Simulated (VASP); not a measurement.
# Gap of Y2Ti2S2O5, level by level, part 2 of 4

How does the gap of Y2Ti2S2O5 depend on the functional? The start is a computed cell from the Materials Project.

VASP 6.6.1, plane waves and PAW; the level of theory is named at each step.

So far, least gap on mesh and path (eV): step 2 (bands, level LDA, k 4×4×4) 0.659.

**3. Bands with r2SCAN, k 4×4×4**

This step: r2SCAN; plane waves and PAW (Y_sv, Ti_sv, S, O) (VASP 6.6.1).

r2SCAN adds the kinetic-energy density, costs more than a GGA and is run with LASPH.

Contents of INCAR:

```
SYSTEM = Y2Ti2S2O5
PREC = Accurate
ENCUT = 520
EDIFF = 1E-06
NELM = 100
ISMEAR = 0
SIGMA = 0.02
LREAL = .FALSE.
ALGO = Normal
METAGGA = R2SCAN
LASPH = .TRUE.
NBANDS = 70
LORBIT = 11
LWAVE = .FALSE.
LCHARG = .FALSE.
KPAR = 8
```

Contents of POSCAR:

```
Y2Ti2S2O5
1.0
    0.0000000000     -3.7960040000      0.0000000000
   -3.7960040000      0.0000000000      0.0000000000
    1.8980020000     -1.8980020000    -11.5453300000
Y Ti S O
2 2 2 5
Direct
    0.6666980000      0.3333020000      0.6666040000
    0.3333020000      0.6666980000      0.3333960000
    0.9214930000      0.0785070000      0.1570140000
    0.0785070000      0.9214930000      0.8429860000
    0.7947520000      0.2052480000      0.4104960000
    0.2052480000      0.7947520000      0.5895040000
    0.0000000000      0.0000000000      0.0000000000
    0.9008050000      0.5991950000      0.1983900000
    0.5991950000      0.9008050000      0.8016100000
    0.4008050000      0.0991950000      0.1983900000
    0.0991950000      0.4008050000      0.8016100000
```

Contents of KPOINTS:

```
Automatic mesh
0
Gamma
4 4 4
0 0 0
```

Contents of KPOINTS_OPT:

```
Line mode
12
Line-mode
Reciprocal
  0.00000000   0.00000000   0.00000000 GAMMA
 -0.50000000  -0.50000000   0.00000000 X

 -0.50000000  -0.50000000   0.00000000 X
 -0.48648704  -0.51351296   0.01351296 Y

 -0.48648704  -0.51351296   0.01351296 Y
  0.00000000  -0.51351296   0.25675648 S

  0.00000000  -0.51351296   0.25675648 S
  0.00000000   0.00000000   0.00000000 GAMMA

  0.00000000   0.00000000   0.00000000 GAMMA
  0.00000000   0.00000000  -0.50000000 Z

  0.00000000   0.00000000  -0.50000000 Z
  0.00000000  -0.48648704  -0.25675648 S1

  0.00000000  -0.48648704  -0.25675648 S1
  0.00000000  -0.50000000   0.00000000 N

  0.00000000  -0.50000000   0.00000000 N
 -0.50000000  -0.50000000  -0.25000000 P

 -0.50000000  -0.50000000  -0.25000000 P
 -0.48648704  -0.48648704  -0.50000000 Y1

 -0.48648704  -0.48648704  -0.50000000 Y1
  0.00000000   0.00000000  -0.50000000 Z

 -0.50000000  -0.50000000   0.00000000 X
 -0.50000000  -0.50000000  -0.25000000 P
```

The projector-augmented-wave data sets are Y_sv, Ti_sv, S and O (PBE family, release 64).

The run is started by

```
$ mpirun -np 8 vasp_std
```

What it wrote:

```text
[banner, memory and clock lines left out]
running    8 mpi-ranks, on    1 nodes
 distrk:  each k-point on    1 cores,    8 groups
 distr:  one band on    1 cores,    1 groups

 POSCAR found type information on POSCAR Y TiS O
 POSCAR found :  4 types and      11 ions
 [... a notice as in an earlier step ...]

 [... a notice as in an earlier step ...]

 LDA part: xc-table for (None), standard interpolation
 POSCAR, INCAR and KPOINTS ok, starting setup
 FFT: planning ... GRIDC
 FFT: planning ... GRID_SOFT
 FFT: planning ... GRID
 WAVECAR not read
 entering main loop
       N       E                     dE             d eps       ncg     rms          rms(c)
DAV:   1     0.861234109684E+03    0.86123E+03   -0.42349E+04  1820   0.135E+03
DAV:   2    -0.561181601869E+02   -0.91735E+03   -0.84861E+03  1914   0.395E+02
DAV:   3    -0.182111561052E+03   -0.12599E+03   -0.12306E+03  2286   0.143E+02
DAV:   4    -0.194130645544E+03   -0.12019E+02   -0.11921E+02  3216   0.366E+01
DAV:   5    -0.194590566574E+03   -0.45992E+00   -0.45926E+00  2410   0.600E+00    0.506E+01
DAV:   6    -0.146545915185E+03    0.48045E+02   -0.44382E+01  2348   0.552E+01    0.292E+01
DAV:   7    -0.147637937253E+03   -0.10920E+01   -0.10406E+01  2210   0.151E+01    0.224E+01
DAV:   8    -0.147855677835E+03   -0.21774E+00   -0.22357E+00  2604   0.930E+00    0.423E+00
DAV:   9    -0.147687193313E+03    0.16848E+00   -0.51499E-01  2366   0.506E+00    0.152E+00
DAV:  10    -0.147678280931E+03    0.89124E-02   -0.16138E-01  2432   0.203E+00    0.999E-01
DAV:  11    -0.147668883579E+03    0.93974E-02   -0.34735E-02  2402   0.137E+00    0.385E-01
DAV:  12    -0.147669265856E+03   -0.38228E-03   -0.46456E-03  2368   0.506E-01    0.283E-01
DAV:  13    -0.147669277888E+03   -0.12031E-04   -0.11767E-03  2268   0.213E-01    0.127E-01
DAV:  14    -0.147669205266E+03    0.72622E-04   -0.38860E-04  2546   0.111E-01    0.534E-02
DAV:  15    -0.147669210386E+03   -0.51206E-05   -0.55498E-05  2454   0.386E-02    0.451E-02
DAV:  16    -0.147669216760E+03   -0.63740E-05   -0.16260E-05  2328   0.254E-02    0.775E-03
DAV:  17    -0.147669215931E+03    0.82960E-06   -0.29887E-06  2018   0.112E-02
   1 F= -.14766922E+03 E0= -.14766922E+03  d E =-.494574E-42
 Start KPOINTS_OPT (optional k-point list driver)
k-point batch [1-13\132]
       N       E                     dE             ncg
DAV:   1    -0.178935628448E+04   -0.25685E+05     1820
DAV:   2    -0.131623505960E+05   -0.11373E+05     1932
DAV:   3    -0.146690575960E+05   -0.15067E+04     2282
DAV:   4    -0.148225773292E+05   -0.15352E+03     2736
DAV:   5    -0.148301872871E+05   -0.76100E+01     2434
DAV:   6    -0.148303672466E+05   -0.17996E+00     2602
DAV:   7    -0.148303714615E+05   -0.42149E-02     2400
DAV:   8    -0.148303715171E+05   -0.55532E-04     2570
DAV:   9    -0.148303715179E+05   -0.89016E-06     1712
[...]
k-point batch [131-132\132]
       N       E                     dE             ncg
DAV:   1     0.320553753024E+05   -0.68058E+04      280
DAV:   2     0.303121189303E+05   -0.17433E+04      296
DAV:   3     0.300765957219E+05   -0.23552E+03      364
DAV:   4     0.300536175396E+05   -0.22978E+02      416
DAV:   5     0.300525528863E+05   -0.10647E+01      392
DAV:   6     0.300525285330E+05   -0.24353E-01      386
DAV:   7     0.300525279007E+05   -0.63226E-03      384
DAV:   8     0.300525278915E+05   -0.92138E-05      376
DAV:   9     0.300525278913E+05   -0.15590E-06      288
```

The job ended after 5.4 min (8 MPI ranks of Intel Xeon 6975P-C (Granite Rapids), shared host; peak memory 3.9 GiB; 34 min of CPU time).

Parts of OUTCAR (step 3):

```text
The static configuration has the point symmetry D_4h.

 Found     13 irreducible k-points:

   NELECT =      88.0000    total number of electrons

 E-fermi :   4.0557

 k-point     1 :       0.0000    0.0000    0.0000
  band No.  band energies     occupation
    ...
     40       2.5717      2.00000
     41       2.5717      2.00000
     42       3.5865      2.00000
     43       3.8652      2.00000
     44       3.8652      2.00000
     45       5.0588      0.00000
     46       5.0831      0.00000
     47       6.2572      0.00000
     48       6.2572      0.00000
     49       6.6971      0.00000
    ...

 k-point     2 :       0.2500    0.0000    0.0000
  band No.  band energies     occupation
    ...
     40       1.7998      2.00000
     41       2.4254      2.00000
     42       3.0402      2.00000
     43       3.1879      2.00000
     44       3.5953      2.00000
     45       5.6270      0.00000
     46       5.8169      0.00000
     47       5.8352      0.00000
     48       6.2834      0.00000
     49       6.5260      0.00000
    ...

  Total       -2.7779231     -2.7779231     -2.9158466      0.0000000      0.0000000      0.0000000
  in kB      -26.7529166    -26.7529166    -28.0811951      0.0000000      0.0000000      0.0000000
  external PRESSURE =     -27.1956761 kB  Pullay stress =       0.0000000 kB

 POSITION                                       TOTAL-FORCE (eV/Angst)
 -----------------------------------------------------------------------------------
     -0.00000     -3.79600     -7.69616         0.000000     -0.000000     -0.186207
     -1.89800     -1.89800     -3.84917        -0.000000      0.000000      0.186207
     -0.00000     -3.79600     -1.81278        -0.000000      0.000000      0.109021
     -1.89800     -1.89800     -9.73255         0.000000     -0.000000     -0.109021
      0.00000     -3.79600     -4.73931        -0.000000      0.000000      0.142902
     -1.89800     -1.89800     -6.80602         0.000000     -0.000000     -0.142902
      0.00000      0.00000      0.00000         0.000000      0.000000      0.000000
     -1.89800     -3.79600     -2.29048         0.000000     -0.000000     -0.080154
     -1.89800     -3.79600     -9.25485        -0.000000      0.000000      0.080154
      0.00000     -1.89800     -2.29048         0.000000     -0.000000     -0.080154
      0.00000     -1.89800     -9.25485        -0.000000      0.000000      0.080154
 -----------------------------------------------------------------------------------
    total drift:                                0.000000      0.000000     -0.000000

  FREE ENERGIE OF THE ION-ELECTRON SYSTEM (eV)
  ---------------------------------------------------
  free  energy   TOTEN  =      -147.6692159306 eV

  energy  without entropy=     -147.6692159306  energy(sigma->0) =     -147.66921593

 total charge
# of ion       s       p       d       f       tot
--------------------------------------------------
    1        2.142   6.359   0.840   0.091   9.432
    2        2.142   6.359   0.840   0.091   9.432
    3        2.221   6.273   1.708   0.000  10.202
    4        2.221   6.273   1.708   0.000  10.202
    5        1.312   2.514   0.000   0.000   3.826
    6        1.312   2.514   0.000   0.000   3.826
    7        1.584   3.494   0.000   0.000   5.078
    8        1.570   3.521   0.000   0.000   5.091
    9        1.570   3.521   0.000   0.000   5.091
   10        1.570   3.521   0.000   0.000   5.091
   11        1.570   3.521   0.000   0.000   5.091
--------------------------------------------------
tot         19.213  47.873   5.096   0.183  72.365

[... 8 parts as in an earlier step ...]

[... 5 further parts left out ...]
```

The PAW data sets were made with PBE, which is usual practice but a small mismatch for other functionals. At this level the cell is under a tension of 2.7 GPa, so at these settings it is away from equilibrium.

Numbers from this step:

```
free energy (TOTEN)               : -147.6692 eV
Fermi energy                      : 4.056 eV
pressure                          : -2.720 GPa
least gap on mesh and path        : 1.193 eV
least direct gap on mesh and path : 1.194 eV
```

Electronic bands along the path, in eV, zero at the valence-band top; v1 is the highest filled band, c1 the lowest empty one:

| point | v4 | v3 | v2 | v1 | c1 | c2 | c3 | c4 |
| --- | --- | --- | --- | --- | --- | --- | --- | --- |
| Γ | -1.29 | -0.28 | 0.00 | 0.00 | 1.19 | 1.22 | 2.39 | 2.39 |
| 0.45 of the way | -1.78 | -1.08 | -0.66 | -0.54 | 1.69 | 1.92 | 2.22 | 2.31 |
| X | -1.49 | -1.49 | -1.23 | -1.20 | 2.03 | 2.03 | 2.75 | 3.12 |
| 0.45 of the way | -1.49 | -1.49 | -1.23 | -1.20 | 2.03 | 2.03 | 2.75 | 3.12 |
| Y | -1.49 | -1.49 | -1.22 | -1.21 | 2.03 | 2.03 | 2.74 | 3.12 |
| 0.45 of the way | -1.38 | -1.35 | -1.22 | -1.15 | 1.84 | 2.00 | 2.62 | 2.81 |
| S | -1.39 | -1.36 | -0.88 | -0.84 | 2.00 | 2.44 | 2.55 | 2.58 |
| 0.55 of the way | -1.43 | -0.80 | -0.61 | -0.23 | 1.78 | 1.88 | 1.90 | 2.41 |
| Γ | -1.29 | -0.28 | 0.00 | 0.00 | 1.19 | 1.22 | 2.39 | 2.39 |
| 0.45 of the way | -1.29 | -0.31 | 0.00 | 0.00 | 1.19 | 1.22 | 2.39 | 2.39 |
| Z | -1.28 | -0.36 | 0.00 | 0.00 | 1.19 | 1.22 | 2.40 | 2.40 |
| 0.45 of the way | -1.41 | -0.78 | -0.57 | -0.29 | 1.77 | 1.82 | 1.86 | 2.42 |
| S1 | -1.39 | -1.36 | -0.88 | -0.84 | 2.00 | 2.44 | 2.55 | 2.58 |
| 0.55 of the way | -1.38 | -1.37 | -0.91 | -0.80 | 2.00 | 2.44 | 2.56 | 2.59 |
| N | -1.38 | -1.37 | -0.92 | -0.78 | 2.00 | 2.44 | 2.56 | 2.59 |
| 0.45 of the way | -1.40 | -1.36 | -1.14 | -1.04 | 1.86 | 1.99 | 2.67 | 2.75 |
| P | -1.49 | -1.49 | -1.21 | -1.21 | 2.03 | 2.03 | 2.75 | 3.07 |
| 0.45 of the way | -1.49 | -1.49 | -1.22 | -1.21 | 2.03 | 2.03 | 2.75 | 3.09 |
| Y1 | -1.49 | -1.49 | -1.22 | -1.21 | 2.03 | 2.03 | 2.74 | 3.12 |
| 0.45 of the way | -1.71 | -1.12 | -0.87 | -0.78 | 1.70 | 1.88 | 2.37 | 2.51 |
| Z | -1.28 | -0.36 | 0.00 | 0.00 | 1.19 | 1.22 | 2.40 | 2.40 |
| jump to X | -1.49 | -1.49 | -1.23 | -1.20 | 2.03 | 2.03 | 2.75 | 3.12 |
| 0.45 of the way | -1.49 | -1.49 | -1.22 | -1.20 | 2.03 | 2.03 | 2.75 | 3.09 |
| P | -1.49 | -1.49 | -1.21 | -1.21 | 2.03 | 2.03 | 2.75 | 3.07 |

Of the projections kept (Y, Ti, S, O), the largest for each band there; the rest of the weight can lie on other orbitals:

| point | v4 | v3 | v2 | v1 | c1 | c2 | c3 | c4 |
| --- | --- | --- | --- | --- | --- | --- | --- | --- |
| Γ | S 0.63 | S 0.71 | S 0.78 | S 0.78 | Ti 0.98 | Ti 0.98 | Ti 0.88 | Ti 0.88 |
| X | O 0.94 | O 0.94 | S 0.66 | S 0.63 | Ti 0.89 | Ti 0.89 | Ti 0.83 | Ti 0.84 |
| Y | O 0.93 | O 0.94 | S 0.65 | S 0.63 | Ti 0.89 | Ti 0.89 | Ti 0.83 | Ti 0.84 |
| S | S 0.65 | S 0.65 | S 0.63 | S 0.60 | Ti 0.86 | Ti 0.88 | Ti 0.84 | Ti 0.84 |
| Γ | S 0.63 | S 0.71 | S 0.78 | S 0.78 | Ti 0.98 | Ti 0.98 | Ti 0.88 | Ti 0.88 |
| Z | S 0.61 | S 0.71 | S 0.79 | S 0.79 | Ti 0.98 | Ti 0.98 | Ti 0.88 | Ti 0.88 |

Force by atom:

| atom | x (eV/Å) | y (eV/Å) | z (eV/Å) | size |
| --- | --- | --- | --- | --- |
| Y1 | 0.000 | 0.000 | -0.186 | 0.186 |
| Y2 | 0.000 | 0.000 | 0.186 | 0.186 |
| Ti3 | 0.000 | 0.000 | 0.109 | 0.109 |
| Ti4 | 0.000 | 0.000 | -0.109 | 0.109 |
| S5 | 0.000 | 0.000 | 0.143 | 0.143 |
| S6 | 0.000 | 0.000 | -0.143 | 0.143 |
| O7 | 0.000 | 0.000 | 0.000 | 0.000 |
| O8 | 0.000 | 0.000 | -0.080 | 0.080 |
| O9 | 0.000 | 0.000 | 0.080 | 0.080 |
| O10 | 0.000 | 0.000 | -0.080 | 0.080 |
| O11 | 0.000 | 0.000 | 0.080 | 0.080 |

The gap is 1.19 eV, direct at Γ. Against LDA that is +0.53 eV; this run took 2.7 times the core time.

**4. Bands with TB-mBJ, k 4×4×4**

This step: TB-mBJ; plane waves and PAW (Y_sv, Ti_sv, S, O) (VASP 6.6.1).

TB-mBJ is a local potential fitted to gaps: it costs far less than a hybrid but gives no energy.

INCAR, as its differences from that of step 3:

```diff
@@ -4,3 +4,3 @@
 EDIFF = 1E-06
-NELM = 100
+NELM = 150
 ISMEAR = 0
@@ -9,3 +9,3 @@
 ALGO = Normal
-METAGGA = R2SCAN
+METAGGA = MBJ
 LASPH = .TRUE.
```

POSCAR is that of step 3.

KPOINTS is that of step 3.

KPOINTS_OPT is that of step 3.

The run is started by

```
$ mpirun -np 8 vasp_std
```

What it wrote:

```text
[... set-up lines as in an earlier step ...]
 entering main loop
       N       E                     dE             d eps       ncg     rms          rms(c)
DAV:   1     0.150114891515E+04    0.15011E+04   -0.41108E+04  1820   0.131E+03
DAV:   2     0.609405785352E+03   -0.89174E+03   -0.82687E+03  1912   0.385E+02
DAV:   3     0.484996775603E+03   -0.12441E+03   -0.12155E+03  2294   0.140E+02
DAV:   4     0.472518227301E+03   -0.12479E+02   -0.12351E+02  3272   0.365E+01
[...]
DAV:  75     0.506921368489E+03    0.68876E-05   -0.98670E-13   946   0.147E-05    0.105E-05
DAV:  76     0.506921371667E+03    0.31782E-05    0.28403E-11   946   0.952E-06    0.819E-06
DAV:  77     0.506921372658E+03    0.99103E-06   -0.24960E-11   946   0.465E-06
   1 F= 0.50692137E+03 E0= 0.50692137E+03  d E =-.202959E-82
 Start KPOINTS_OPT (optional k-point list driver)
k-point batch [1-13\132]
       N       E                     dE             ncg
DAV:   1    -0.894448401619E+03   -0.24790E+05     1820
DAV:   2    -0.121054663814E+05   -0.11211E+05     1940
DAV:   3    -0.135624587999E+05   -0.14570E+04     2264
DAV:   4    -0.137225497994E+05   -0.16009E+03     2864
[...]
DAV:   8    -0.137328086426E+05   -0.80533E-04     2610
DAV:   9    -0.137328086444E+05   -0.18045E-05     1816
DAV:  10    -0.137328086445E+05   -0.46532E-07     1306
[...]
k-point batch [131-132\132]
       N       E                     dE             ncg
DAV:   1     0.321920597284E+05   -0.66691E+04      280
DAV:   2     0.304767134278E+05   -0.17153E+04      296
DAV:   3     0.302473095464E+05   -0.22940E+03      372
DAV:   4     0.302246241494E+05   -0.22685E+02      392
DAV:   5     0.302230731692E+05   -0.15510E+01      416
DAV:   6     0.302230376116E+05   -0.35558E-01      376
DAV:   7     0.302230364017E+05   -0.12099E-02      400
DAV:   8     0.302230363865E+05   -0.15247E-04      376
DAV:   9     0.302230363861E+05   -0.36697E-06      320
```

Run time: 4.1 min. Hardware: 8 MPI ranks; peak memory 4 GiB.

OUTCAR, selected parts (step 4):

```text
  Total     -252.0384647   -252.0384647   -247.6196669      0.0000000      0.0000000     -0.0000000
  in kB    -2427.2680216  -2427.2680216  -2384.7125859      0.0000000      0.0000000     -0.0000000
  external PRESSURE =   -2413.0828763 kB  Pullay stress =       0.0000000 kB

 POSITION                                       TOTAL-FORCE (eV/Angst)
 -----------------------------------------------------------------------------------
     -0.00000     -3.79600     -7.69616         0.000000     -0.000000      1.084868
     -1.89800     -1.89800     -3.84917        -0.000000      0.000000     -1.084868
     -0.00000     -3.79600     -1.81278         0.000000     -0.000000     -1.323752
     -1.89800     -1.89800     -9.73255         0.000000     -0.000000      1.323752
      0.00000     -3.79600     -4.73931         0.000000     -0.000000      0.941299
     -1.89800     -1.89800     -6.80602        -0.000000      0.000000     -0.941299
      0.00000      0.00000      0.00000        -0.000000      0.000000     -0.000000
     -1.89800     -3.79600     -2.29048         0.000000     -0.000000     -0.480897
     -1.89800     -3.79600     -9.25485         0.000000      0.000000      0.480897
      0.00000     -1.89800     -2.29048         0.000000     -0.000000     -0.480897
      0.00000     -1.89800     -9.25485        -0.000000     -0.000000      0.480897
 -----------------------------------------------------------------------------------
    total drift:                                0.000000      0.000000     -0.000000

  FREE ENERGIE OF THE ION-ELECTRON SYSTEM (eV)
  ---------------------------------------------------
  free  energy   TOTEN  =       506.9213726585 eV

  energy  without entropy=      506.9213726585  energy(sigma->0) =      506.92137266

[... 2 parts as in an earlier step ...]

[... 1 further part left out ...]
[key lines of the parts left out:]
E-fermi :   4.6147
```

This functional is a potential without an energy, so its energies, forces and stress mean nothing and are not read.

The electronic bands at the labelled points (eV, zero at the valence-band top; v1 is the highest filled band, c1 the lowest empty one):

| point | v4 | v3 | v2 | v1 | c1 | c2 | c3 | c4 |
| --- | --- | --- | --- | --- | --- | --- | --- | --- |
| Γ | -1.14 | -0.15 | 0.00 | 0.00 | 1.67 | 1.69 | 2.75 | 2.75 |
| 0.45 of the way | -1.56 | -0.93 | -0.55 | -0.42 | 1.98 | 2.26 | 2.55 | 2.67 |
| X | -1.44 | -1.44 | -1.03 | -1.02 | 2.30 | 2.30 | 2.90 | 3.28 |
| 0.45 of the way | -1.44 | -1.44 | -1.03 | -1.02 | 2.30 | 2.30 | 2.90 | 3.28 |
| Y | -1.44 | -1.44 | -1.03 | -1.02 | 2.29 | 2.30 | 2.90 | 3.28 |
| 0.45 of the way | -1.19 | -1.16 | -1.04 | -0.97 | 2.13 | 2.27 | 2.75 | 3.10 |
| S | -1.27 | -1.24 | -0.71 | -0.69 | 2.29 | 2.79 | 2.87 | 2.90 |
| 0.55 of the way | -1.28 | -0.66 | -0.56 | -0.13 | 2.08 | 2.26 | 2.27 | 2.77 |
| Γ | -1.14 | -0.15 | 0.00 | 0.00 | 1.67 | 1.69 | 2.75 | 2.75 |
| 0.45 of the way | -1.14 | -0.17 | 0.00 | 0.00 | 1.67 | 1.69 | 2.75 | 2.75 |
| Z | -1.14 | -0.19 | 0.00 | 0.00 | 1.67 | 1.68 | 2.76 | 2.76 |
| 0.45 of the way | -1.26 | -0.64 | -0.52 | -0.17 | 2.08 | 2.21 | 2.24 | 2.77 |
| S1 | -1.27 | -1.24 | -0.71 | -0.69 | 2.29 | 2.79 | 2.87 | 2.90 |
| 0.55 of the way | -1.26 | -1.25 | -0.73 | -0.66 | 2.29 | 2.79 | 2.88 | 2.90 |
| N | -1.26 | -1.25 | -0.74 | -0.65 | 2.29 | 2.79 | 2.88 | 2.90 |
| 0.45 of the way | -1.21 | -1.19 | -0.96 | -0.87 | 2.16 | 2.27 | 2.78 | 3.06 |
| P | -1.44 | -1.44 | -1.02 | -1.02 | 2.30 | 2.30 | 2.91 | 3.28 |
| 0.45 of the way | -1.44 | -1.44 | -1.03 | -1.02 | 2.30 | 2.30 | 2.90 | 3.28 |
| Y1 | -1.44 | -1.44 | -1.03 | -1.02 | 2.29 | 2.30 | 2.90 | 3.28 |
| 0.45 of the way | -1.50 | -0.96 | -0.71 | -0.65 | 1.99 | 2.21 | 2.66 | 2.85 |
| Z | -1.14 | -0.19 | 0.00 | 0.00 | 1.67 | 1.68 | 2.76 | 2.76 |
| jump to X | -1.44 | -1.44 | -1.03 | -1.02 | 2.30 | 2.30 | 2.90 | 3.28 |
| 0.45 of the way | -1.44 | -1.44 | -1.03 | -1.02 | 2.30 | 2.30 | 2.91 | 3.28 |
| P | -1.44 | -1.44 | -1.02 | -1.02 | 2.30 | 2.30 | 2.91 | 3.28 |

Of the projections kept (Y, Ti, S, O), the largest for each band there; the rest of the weight can lie on other orbitals:

| point | v4 | v3 | v2 | v1 | c1 | c2 | c3 | c4 |
| --- | --- | --- | --- | --- | --- | --- | --- | --- |
| Γ | S 0.69 | S 0.74 | S 0.81 | S 0.81 | Ti 0.98 | Ti 0.98 | Ti 0.89 | Ti 0.89 |
| X | O 0.94 | O 0.94 | S 0.71 | S 0.69 | Ti 0.91 | Ti 0.91 | Ti 0.84 | Ti 0.86 |
| Y | O 0.94 | O 0.94 | S 0.70 | S 0.69 | Ti 0.91 | Ti 0.91 | Ti 0.84 | Ti 0.86 |
| S | S 0.67 | S 0.68 | S 0.67 | S 0.65 | Ti 0.90 | Ti 0.89 | Ti 0.86 | Ti 0.86 |
| Γ | S 0.69 | S 0.74 | S 0.81 | S 0.81 | Ti 0.98 | Ti 0.98 | Ti 0.89 | Ti 0.89 |
| Z | S 0.67 | S 0.74 | S 0.81 | S 0.81 | Ti 0.98 | Ti 0.98 | Ti 0.89 | Ti 0.89 |

The gap is 1.67 eV, direct at Γ. Against LDA that is +1.01 eV; this run took 2.1 times the core time.

(Part 2 of 4 ends here.)

[Lines on the potential files, build, host, timing and source positions are cut from VASP's logs without a mark.]

[Logs are printed without paths, hosts, clocks, repeated set-up lines and the standing remarks that a program may print on its own settings, such as how far it seeks lower states.]

[Hosts, paths, dates, database ids (printed as entryN), source tags and the programs' standing remarks are cut or masked in the printed files.]

[A measured line is paired with the nearest computed mode of its activity, which favours agreement.]

[In band tables of VASP the shares of atoms and orbitals are scaled to a sum of 1 inside the atoms' spheres.]
